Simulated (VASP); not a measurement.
# SiTe2 (P-3m1) in VASP: settings compared

Aim: see how the results for SiTe2 move with the level of theory and the settings. Levels: RPBE+D3(BJ), r2SCAN50+D4, PBE+dDsC. Tasks: band structure, density of states.

All numbers are computed with VASP 6.6.1; they aren't measurements. Logs are shortened: lines on timing, memory, paths and dates and some standing lists are left out, and cuts for length are marked.

**1. Starting point**

The structure is trigonal, space group P-3m1 (No. 164). Conventional cell: a = 3.800 Å, b = 3.800 Å, c = 7.079 Å, α = 90.00°, β = 90.00°, γ = 120.00°. Te (site symmetry 3m) is surrounded by 3 Si at 2.72 Å. Si (site symmetry -3m) has 6 Te at 2.72 Å as nearest neighbours.

The cell comes from a database or a generator and needn't be the stable form of this composition.

**2. Band structure, RPBE+D3(BJ)**

run.py

```python
from ase.calculators.vasp import Vasp
from ase.dft.bandgap import bandgap
from ase.spacegroup import crystal

atoms = crystal(
    ['Te', 'Si'],
    basis=[[0.6666666667, 0.3333333333, 0.2265916], [0.0, 0.0, 0.0]],
    spacegroup=164,
    setting=1,
    cellpar=[3.80047037, 3.80047037, 7.0790864, 90.0, 90.0, 120.0],
    primitive_cell=True,
)
calc = Vasp(
    directory='calc',
    xc='rpbe',
    pp='PBE',
    setups='recommended',
    pp_version='54',
    prec='Accurate',
    encut=520,
    ediff=1e-06,
    ismear=0,
    sigma=0.01,
    lreal=False,
    lasph=True,
    nelm=80,
    algo='Normal',
    isif=2,
    lwave=False,
    lcharg=True,
    ivdw=12,
    isym=0,
    kpts=[8, 8, 4],
    gamma=True,
)
atoms.calc = calc

print('energy (eV):', atoms.get_potential_energy())
print('free energy (eV):', atoms.get_potential_energy(force_consistent=True))
efermi = calc.get_fermi_level()
print('Fermi level (eV):', efermi)
path = atoms.cell.bandpath(npoints=40, eps=1e-4)
print('path:', path.path)
calc.set(kpts=path.kpts, reciprocal=True, icharg=11, isym=0, lcharg=False)
calc.calculate(atoms)
print('gap on the path (eV):', bandgap(calc, efermi=efermi)[0])
print('direct gap on the path (eV):', bandgap(calc, efermi=efermi, direct=True)[0])
```

Potentials or basis: VASP PAW PBE potentials, release 54 (Te, Si).

On the command line:

```
> python run.py
```

Output:

```text
energy (eV): -15.65789606
free energy (eV): -15.65793412
Fermi level (eV): 5.61957291
path: GMKGALHA,LM,KH
gap on the path (eV): 0.0
direct gap on the path (eV): 0.0
```

OUTCAR:

```text
ENCUT = 520.000000
   EDIFF = 1.00e-06
   GGA = RP
   PREC = Accurate
   ICHARG = 11
   ISIF = 2
   ISMEAR = 0
   ISYM = 0
   NELM = 80
   IVDW = 12
   LASPH = .TRUE.
   LREAL = .FALSE.
 IVDW          = 12

 ion  position               nearest neighbor table
   1  0.667  0.333  0.227-   3 2.72   3 2.72   3 2.72
   2  0.333  0.667  0.773-   3 2.72   3 2.72   3 2.72
   3  0.000  0.000  0.000-   1 2.72   2 2.72   1 2.72   2 2.72   1 2.72   2 2.72

IMPORTANT INFORMATION: All symmetrisations will be switched off!
NOSYMM: (Re-)initialisation of all symmetry stuff for point group C_1.

----------------------------------------------------------------------------------------

                                     Primitive cell

  volume of cell :      88.5488

  direct lattice vectors                    reciprocal lattice vectors
     3.800470370  0.000000000  0.000000000     0.263125325  0.151915477  0.000000000
    -1.900235185  3.291303887  0.000000000     0.000000000  0.303830954  0.000000000
     0.000000000  0.000000000  7.079086400     0.000000000  0.000000000  0.141261166

  length of vectors
     3.800470370  3.800470370  7.079086400     0.303830954  0.303830954  0.141261166

  position of ions in fractional coordinates (direct lattice)
     0.666666667  0.333333333  0.226591600
     0.333333333  0.666666667  0.773408400
     0.000000000  0.000000000  0.000000000

  ion indices of the primitive-cell ions
   primitive index   ion index
                 1           1
                 2           2
                 3           3

----------------------------------------------------------------------------------------

 KPOINTS: KPOINTS created by Atomic Simulation Env

[... 91 lines left out ...]
  ext. energy  EPLUGINS =         0.00000000
  ---------------------------------------------------
  free energy    TOTEN  =        -8.54116700 eV

  energy without entropy =       -8.54050590  energy(sigma->0) =       -8.54083645

 E-fermi :   5.5832     XC(G=0):  -8.8762

 val. band max:        5.5812860316   @ k =   0.4000   0.0000   0.0000
 cond. band min:       5.5859291332   @ k =   0.0000   0.0000   0.5000
 fundamental gap:      0.0046431015
 Fermi energy:         5.5831841137

 k-point     1 :       0.0000    0.0000    0.0000
  band No.  band energies     occupation
      1      -7.7782      2.00000
      2      -5.8065      2.00000
      3      -0.7177      2.00000
      4       4.6441      2.00000
      5       4.9776      2.00000
      6       4.9776      2.00000
      7       5.5353      2.00000
      8       5.5353      2.00000
      9       6.6648      0.00000
     10       8.7692      0.00000
     11       8.9330      0.00000
     12       8.9330      0.00000
[... 331 lines left out ...]
 k-point    24 :       0.3889    0.2222    0.5000
  band No.  band energies     occupation
      1      -5.1592      2.00000
      2      -4.9629      2.00000
      3      -2.3585      2.00000
      4       0.6222      2.00000
      5       1.2448      2.00000
      6       2.0362      2.00000
      7       4.3930      2.00000
      8       4.6383      2.00000
      9       6.5888      0.00000
     10       9.0259      0.00000
     11       9.0273      0.00000
     12      10.3954      0.00000

 [... further k-points ...]

------------------------ aborting loop because EDIFF is reached ----------------------------------------

 Edisp (eV)   -5.05686

 E8    (eV) :    -3.2077

  FORCE on cell =-STRESS in cart. coord.  units (eV):
  Direction    XX          YY          ZZ          XY          YZ          ZX
  --------------------------------------------------------------------------------------
  -------------------------------------------------------------------------------------
  Total      -6.01454    -0.49779    -3.90546    -3.79490    -0.29118     0.02019
  in kB    -108.82537    -9.00696   -70.66429   -68.66384    -5.26846     0.36527
  external pressure =      -62.83 kB  Pullay stress =        0.00 kB

 VOLUME and BASIS-vectors are now :
 -----------------------------------------------------------------------------
  energy-cutoff  :      520.00
  volume of cell :       88.55
      direct lattice vectors                 reciprocal lattice vectors
     3.800470370  0.000000000  0.000000000     0.263125325  0.151915477  0.000000000
    -1.900235185  3.291303887  0.000000000     0.000000000  0.303830954  0.000000000
     0.000000000  0.000000000  7.079086400     0.000000000  0.000000000  0.141261166

 POSITION                                       TOTAL-FORCE (eV/Angst)
 -----------------------------------------------------------------------------------
      1.90024      1.09710      1.60406         0.130540     -0.065369     -1.015652
     -0.00000      2.19420      5.47502        -0.130539      0.065370      1.015653
      0.00000      0.00000      0.00000        -0.000001     -0.000001     -0.000000
 -----------------------------------------------------------------------------------
    total drift:                                0.000002      0.000002      0.000001

  FREE ENERGIE OF THE ION-ELECTRON SYSTEM (eV)
  ---------------------------------------------------
  free  energy   TOTEN  =       -13.5980304004 eV

  energy  without entropy=      -13.5973692988  energy(sigma->0) =      -13.59769985
```

INCAR:

```text
ENCUT = 520.000000
SIGMA = 0.010000
EDIFF = 1.00e-06
ALGO = Normal
GGA = RP
PREC = Accurate
ICHARG = 11
ISIF = 2
ISMEAR = 0
ISYM = 0
NELM = 80
IVDW = 12
LASPH = .TRUE.
LCHARG = .FALSE.
LWAVE = .FALSE.
LREAL = .FALSE.
```

Wall time 82 s (1 thread of AMD EPYC 9R45 (Zen 5), shared host); peak memory 0.18 GiB.

What came out:

```yaml
Band_gap_along_the_path: none (metal or under the smearing width)
Dispersion_energy_per_atom: -1.686 eV
```

Levels at the corners of the path, in eV from the Fermi level:
```csv
point,band 5,band 6,band 7,band 8,band 9,band 10,band 11,band 12
Γ,-0.64,-0.64,-0.08,-0.08,1.05,3.15,3.31,3.31
M,-3.20,-2.84,-1.69,-0.46,-0.14,2.91,3.99,4.27
K,-4.35,-4.22,-1.71,-1.71,0.43,4.89,4.89,5.40
Γ,-0.64,-0.64,-0.08,-0.08,1.05,3.15,3.31,3.31
A,-0.66,-0.66,-0.03,-0.03,1.76,2.99,3.19,3.19
L,-2.79,-2.65,-1.21,-0.62,-0.61,2.77,3.62,4.07
H,-4.58,-4.34,-1.05,-1.05,1.08,3.53,3.53,4.09
A,-0.66,-0.66,-0.03,-0.03,1.76,2.99,3.19,3.19
L,-2.79,-2.65,-1.21,-0.62,-0.61,2.77,3.62,4.07
M,-3.20,-2.84,-1.69,-0.46,-0.14,2.91,3.99,4.27
K,-4.35,-4.22,-1.71,-1.71,0.43,4.89,4.89,5.40
H,-4.58,-4.34,-1.05,-1.05,1.08,3.53,3.53,4.09
```

Caveat: the log is that of the step along the path at fixed density, whose energy, stress, charges and moments have no meaning; the PAW data sets were made with another functional, which shifts forces and pressure a little; spin-orbit coupling is left out, which moves the levels of the heavy elements.

**3. Density of states, r2SCAN50+D4**

POSCAR

```
SiTe2
1.0
    3.8004703723      0.0000000000      0.0000000000
   -1.9002351861      3.2913038887      0.0000000000
    0.0000000000      0.0000000000      7.0790864000
Te Si
2 1
Direct
    0.6666666667      0.3333333333      0.2265916000
    0.3333333333      0.6666666667      0.7734084000
    0.0000000000      0.0000000000      0.0000000000
```

INCAR.step1

```
PREC = Accurate
ENCUT = 520
EDIFF = 1E-5
ISMEAR = 0
SIGMA = 0.1
LREAL = F
LASPH = T
NELM = 80
ALGO = Normal
ISIF = 2
LWAVE = T
LCHARG = F
NBANDS = 15
ISYM = 1
GGA = PE
```

INCAR.step2

```
PREC = Accurate
ENCUT = 520
EDIFF = 1E-6
ISMEAR = 0
SIGMA = 0.1
LREAL = F
LASPH = T
NELM = 80
ALGO = Normal
ISIF = 2
LWAVE = F
LCHARG = F
METAGGA = R2SCAN
LHFCALC = T
AEXX = 0.5
LMIXTAU = T
PRECFOCK = Fast
HFRCUT = -1
IVDW = 13
VDW_S6 = 1.0
VDW_S8 = 1.0471
VDW_A1 = 0.4574
VDW_A2 = 5.8969
LORBIT = 11
NBANDS = 15
ISYM = 1
ISTART = 1
NEDOS = 1001
```

KPOINTS

```
Automatic mesh
0
Gamma
  1 1 1
```

Potentials or basis: VASP PAW PBE potentials, release 64 (Te, Si).

On the command line:

```
> cat potpaw_PBE.64/Te/POTCAR potpaw_PBE.64/Si/POTCAR > POTCAR
> cp INCAR.step1 INCAR
> mpirun -np 1 vasp_std > vasp.out
> cp INCAR.step2 INCAR
> mpirun -np 1 vasp_std > vasp.out
```

OUTCAR:

```text
PREC = Accurate
   ENCUT = 520
   EDIFF = 1E-6
   ISMEAR = 0
   LREAL = F
   LASPH = T
   NELM = 80
   ISIF = 2
   METAGGA = R2SCAN
   LHFCALC = T
   AEXX = 0.5
   PRECFOCK = Fast
   IVDW = 13
   LORBIT = 11
   ISYM = 1
   ISTART = 1

 ion  position               nearest neighbor table
   1  0.667  0.333  0.227-   3 2.72   3 2.72   3 2.72
[... 208 lines left out ...]
  -------------------------------------------------------------------------------------
  Total     -10.33605   -10.33605    -4.22193    -0.00000     0.00000     0.00000
  in kB    -187.01763  -187.01763   -76.39053    -0.00000     0.00000     0.00000
  external pressure =     -150.14 kB  Pullay stress =        0.00 kB

 VOLUME and BASIS-vectors are now :
 -----------------------------------------------------------------------------
  energy-cutoff  :      520.00
  volume of cell :       88.55
      direct lattice vectors                 reciprocal lattice vectors
     3.800470372  0.000000000  0.000000000     0.263125325  0.151915477  0.000000000
    -1.900235186  3.291303889  0.000000000     0.000000000  0.303830954  0.000000000
     0.000000000  0.000000000  7.079086400     0.000000000  0.000000000  0.141261166

 POSITION                                       TOTAL-FORCE (eV/Angst)
 -----------------------------------------------------------------------------------
      1.90024      1.09710      1.60406        -0.000000     -0.000000     -3.423445
     -0.00000      2.19420      5.47502         0.000000      0.000000      3.423445
      0.00000      0.00000      0.00000         0.000000      0.000000      0.000000
 -----------------------------------------------------------------------------------
    total drift:                                0.000000     -0.000000      0.000000

  FREE ENERGIE OF THE ION-ELECTRON SYSTEM (eV)
  ---------------------------------------------------
  free  energy   TOTEN  =       -35.0625830632 eV

  energy  without entropy=      -35.0625830631  energy(sigma->0) =      -35.06258306

 total charge

# of ion       s       p       d       tot
------------------------------------------
    1        1.092   2.809   0.048   3.949
    2        1.092   2.809   0.048   3.949
    3        0.541   0.883   0.000   1.424
--------------------------------------------------
tot          2.725   6.502   0.097   9.323
```

Wall time 22 s (1 thread of AMD EPYC 9R45 (Zen 5), shared host); peak memory 0.18 GiB.

The run converged, but some of its settings lie outside the range that counts as converged, so its numbers aren't taken as properties of the crystal.

Results:

```yaml
Free_energy: -35.0626 eV
Pressure: -15.0 GPa
Largest_force: 3.423 eV/Å
Band_gap_on_the_k_mesh: 5.76 eV, direct
Valence_electrons_inside_the_program's_atomic_spheres: Te 3.95; Si 1.42
Dispersion_energy_per_atom: -0.207 eV
```

Caveat: the k mesh is coarse (spacing up to 1.91 Å⁻¹), so the values aren't converged, least of all with exact exchange; the PAW data sets were made with another functional, which shifts forces and pressure a little; spin-orbit coupling is left out, which moves the levels of the heavy elements; an odd mesh through Γ misses points on the zone boundary, where band edges often lie.

**4. Band structure, PBE+dDsC (volume scaled by 0.8)**

SiTe2.cif

```cif
data_SiTe2
_cell_length_a 3.52804417
_cell_length_b 3.52804417
_cell_length_c 6.57164168
_cell_angle_alpha 90.00000000
_cell_angle_beta 90.00000000
_cell_angle_gamma 120.00000000
_space_group_name_H-M_alt 'P-3m1'
_space_group_name_Hall '-P 3 2"'
_space_group_IT_number 164
loop_
_space_group_symop_operation_xyz
'x,y,z'
'-x,-y,-z'
'-y,x-y,z'
'y,-x+y,-z'
'-x+y,-x,z'
'x-y,x,-z'
'y,x,-z'
'-y,-x,z'
'x-y,-y,-z'
'-x+y,y,z'
'-x,-x+y,-z'
'x,x-y,z'
loop_
_atom_site_label
_atom_site_type_symbol
_atom_site_symmetry_multiplicity
_atom_site_Wyckoff_symbol
_atom_site_fract_x
_atom_site_fract_y
_atom_site_fract_z
_atom_site_occupancy
Te1 Te 2 d 0.6666666667 0.3333333333 0.2265916000 1
Si1 Si 1 a 0.0000000000 0.0000000000 0.0000000000 1
```

POSCAR

```
Te Si
 1.0000000000000000
     3.5280441699999998    0.0000000000000000    0.0000000000000000
    -1.7640220849999990    3.0553758768935846    0.0000000000000000
     0.0000000000000000    0.0000000000000000    6.5716416799999999
 Te  Si 
   2   1
Cartesian
  1.7640220851764017  1.0184586255293488  1.4890788028978883
 -0.0000000001764012  2.0369172513642360  5.0825628771021121
  0.0000000000000000  0.0000000000000000  0.0000000000000000
```

INCAR.step1

```
SYSTEM = SiTe2
PREC     = Accurate       ! precision mode
ENCUT    = 500            ! plane-wave cutoff, eV
EDIFF    = 1E-6           ! SCF threshold, eV
ISMEAR   = 0              ! smearing method
SIGMA    = 0.05           ! smearing width, eV
LREAL    = .False.        ! projectors in reciprocal space
LASPH    = .True.         ! aspherical terms in the spheres
NELM     = 100            ! most SCF steps
ALGO     = Normal         ! electronic algorithm
ISIF     = 2              ! what is computed and relaxed
LWAVE    = .False.        ! write WAVECAR
LCHARG   = .True.         ! write CHGCAR
GGA      = PE             ! functional
IVDW     = 4              ! dispersion correction
```

KPOINTS.step1

```
Automatic mesh
0
Gamma
  9 9 4
  0 0 0
```

INCAR.step2

```
SYSTEM = SiTe2
PREC     = Accurate       ! precision mode
ENCUT    = 500            ! plane-wave cutoff, eV
EDIFF    = 1E-6           ! SCF threshold, eV
ISMEAR   = 0              ! smearing method
SIGMA    = 0.05           ! smearing width, eV
LREAL    = .False.        ! projectors in reciprocal space
LASPH    = .True.         ! aspherical terms in the spheres
NELM     = 100            ! most SCF steps
ALGO     = Normal         ! electronic algorithm
ISIF     = 2              ! what is computed and relaxed
LWAVE    = .False.        ! write WAVECAR
LCHARG   = .False.        ! write CHGCAR
GGA      = PE             ! functional
IVDW     = 4              ! dispersion correction
ICHARG   = 11             ! starting density
```

KPOINTS.step2

```
path GMKGALHA,LM,KH
20
line-mode
reciprocal
 0.0000000000  0.0000000000  0.0000000000  G
 0.5000000000  0.0000000000  0.0000000000  M

 0.5000000000  0.0000000000  0.0000000000  M
 0.3333333333  0.3333333333  0.0000000000  K

 0.3333333333  0.3333333333  0.0000000000  K
 0.0000000000  0.0000000000  0.0000000000  G

 0.0000000000  0.0000000000  0.0000000000  G
 0.0000000000  0.0000000000  0.5000000000  A

 0.0000000000  0.0000000000  0.5000000000  A
 0.5000000000  0.0000000000  0.5000000000  L

 0.5000000000  0.0000000000  0.5000000000  L
 0.3333333333  0.3333333333  0.5000000000  H

 0.3333333333  0.3333333333  0.5000000000  H
 0.0000000000  0.0000000000  0.5000000000  A

 0.5000000000  0.0000000000  0.5000000000  L
 0.5000000000  0.0000000000  0.0000000000  M

 0.3333333333  0.3333333333  0.0000000000  K
 0.3333333333  0.3333333333  0.5000000000  H
```

Potentials or basis: VASP PAW PBE potentials, release 54 (Te, Si).

On the command line:

```
> ase convert -i cif -o vasp SiTe2.cif POSCAR
> cat potpaw_PBE.54/Te/POTCAR potpaw_PBE.54/Si/POTCAR > POTCAR
> cp INCAR.step1 INCAR
> cp KPOINTS.step1 KPOINTS
> mpirun -np 1 vasp_std > vasp.out
> cp INCAR.step2 INCAR
> cp KPOINTS.step2 KPOINTS
> mpirun -np 1 vasp_std > vasp.out
```

It took 66 s on 1 thread of AMD EPYC 9R45 (Zen 5), shared host; peak memory 0.26 GiB.

It converged, with:

```
Band gap along the path    : none (metal or under the smearing width)
Dispersion energy per atom : -0.256 eV
```

Levels at the corners of the path, in eV from the Fermi level:
| point | band 5 | band 6 | band 7 | band 8 | band 9 | band 10 | band 11 | band 12 |
| --- | --- | --- | --- | --- | --- | --- | --- | --- |
| Γ | -0.90 | -0.90 | -0.25 | -0.25 | 2.21 | 3.72 | 3.81 | 3.81 |
| M | -4.11 | -3.78 | -2.44 | -0.70 | -0.51 | 2.96 | 3.63 | 4.73 |
| M | -4.11 | -3.78 | -2.44 | -0.70 | -0.51 | 2.96 | 3.63 | 4.73 |
| K | -5.58 | -5.53 | -2.46 | -2.46 | 0.15 | 5.46 | 5.46 | 6.23 |
| K | -5.58 | -5.53 | -2.46 | -2.46 | 0.15 | 5.46 | 5.46 | 6.23 |
| Γ | -0.90 | -0.90 | -0.25 | -0.25 | 2.21 | 3.72 | 3.81 | 3.81 |
| Γ | -0.90 | -0.90 | -0.25 | -0.25 | 2.21 | 3.72 | 3.81 | 3.81 |
| A | -0.91 | -0.91 | -0.18 | -0.18 | 2.60 | 3.60 | 3.60 | 3.67 |
| A | -0.91 | -0.91 | -0.18 | -0.18 | 2.60 | 3.60 | 3.60 | 3.67 |
| L | -3.71 | -3.17 | -1.81 | -0.93 | -0.85 | 2.27 | 2.71 | 4.12 |
| L | -3.71 | -3.17 | -1.81 | -0.93 | -0.85 | 2.27 | 2.71 | 4.12 |
| H | -5.94 | -5.72 | -1.43 | -1.43 | 1.29 | 3.40 | 3.40 | 3.79 |
| H | -5.94 | -5.72 | -1.43 | -1.43 | 1.29 | 3.40 | 3.40 | 3.79 |
| A | -0.91 | -0.91 | -0.18 | -0.18 | 2.60 | 3.60 | 3.60 | 3.67 |
| L | -3.71 | -3.17 | -1.81 | -0.93 | -0.85 | 2.27 | 2.71 | 4.12 |
| M | -4.11 | -3.78 | -2.44 | -0.70 | -0.51 | 2.96 | 3.63 | 4.73 |
| K | -5.58 | -5.53 | -2.46 | -2.46 | 0.15 | 5.46 | 5.46 | 6.23 |
| H | -5.94 | -5.72 | -1.43 | -1.43 | 1.29 | 3.40 | 3.40 | 3.79 |

Caveat: the log is that of the step along the path at fixed density, whose energy, stress, charges and moments have no meaning; spin-orbit coupling is left out, which moves the levels of the heavy elements.
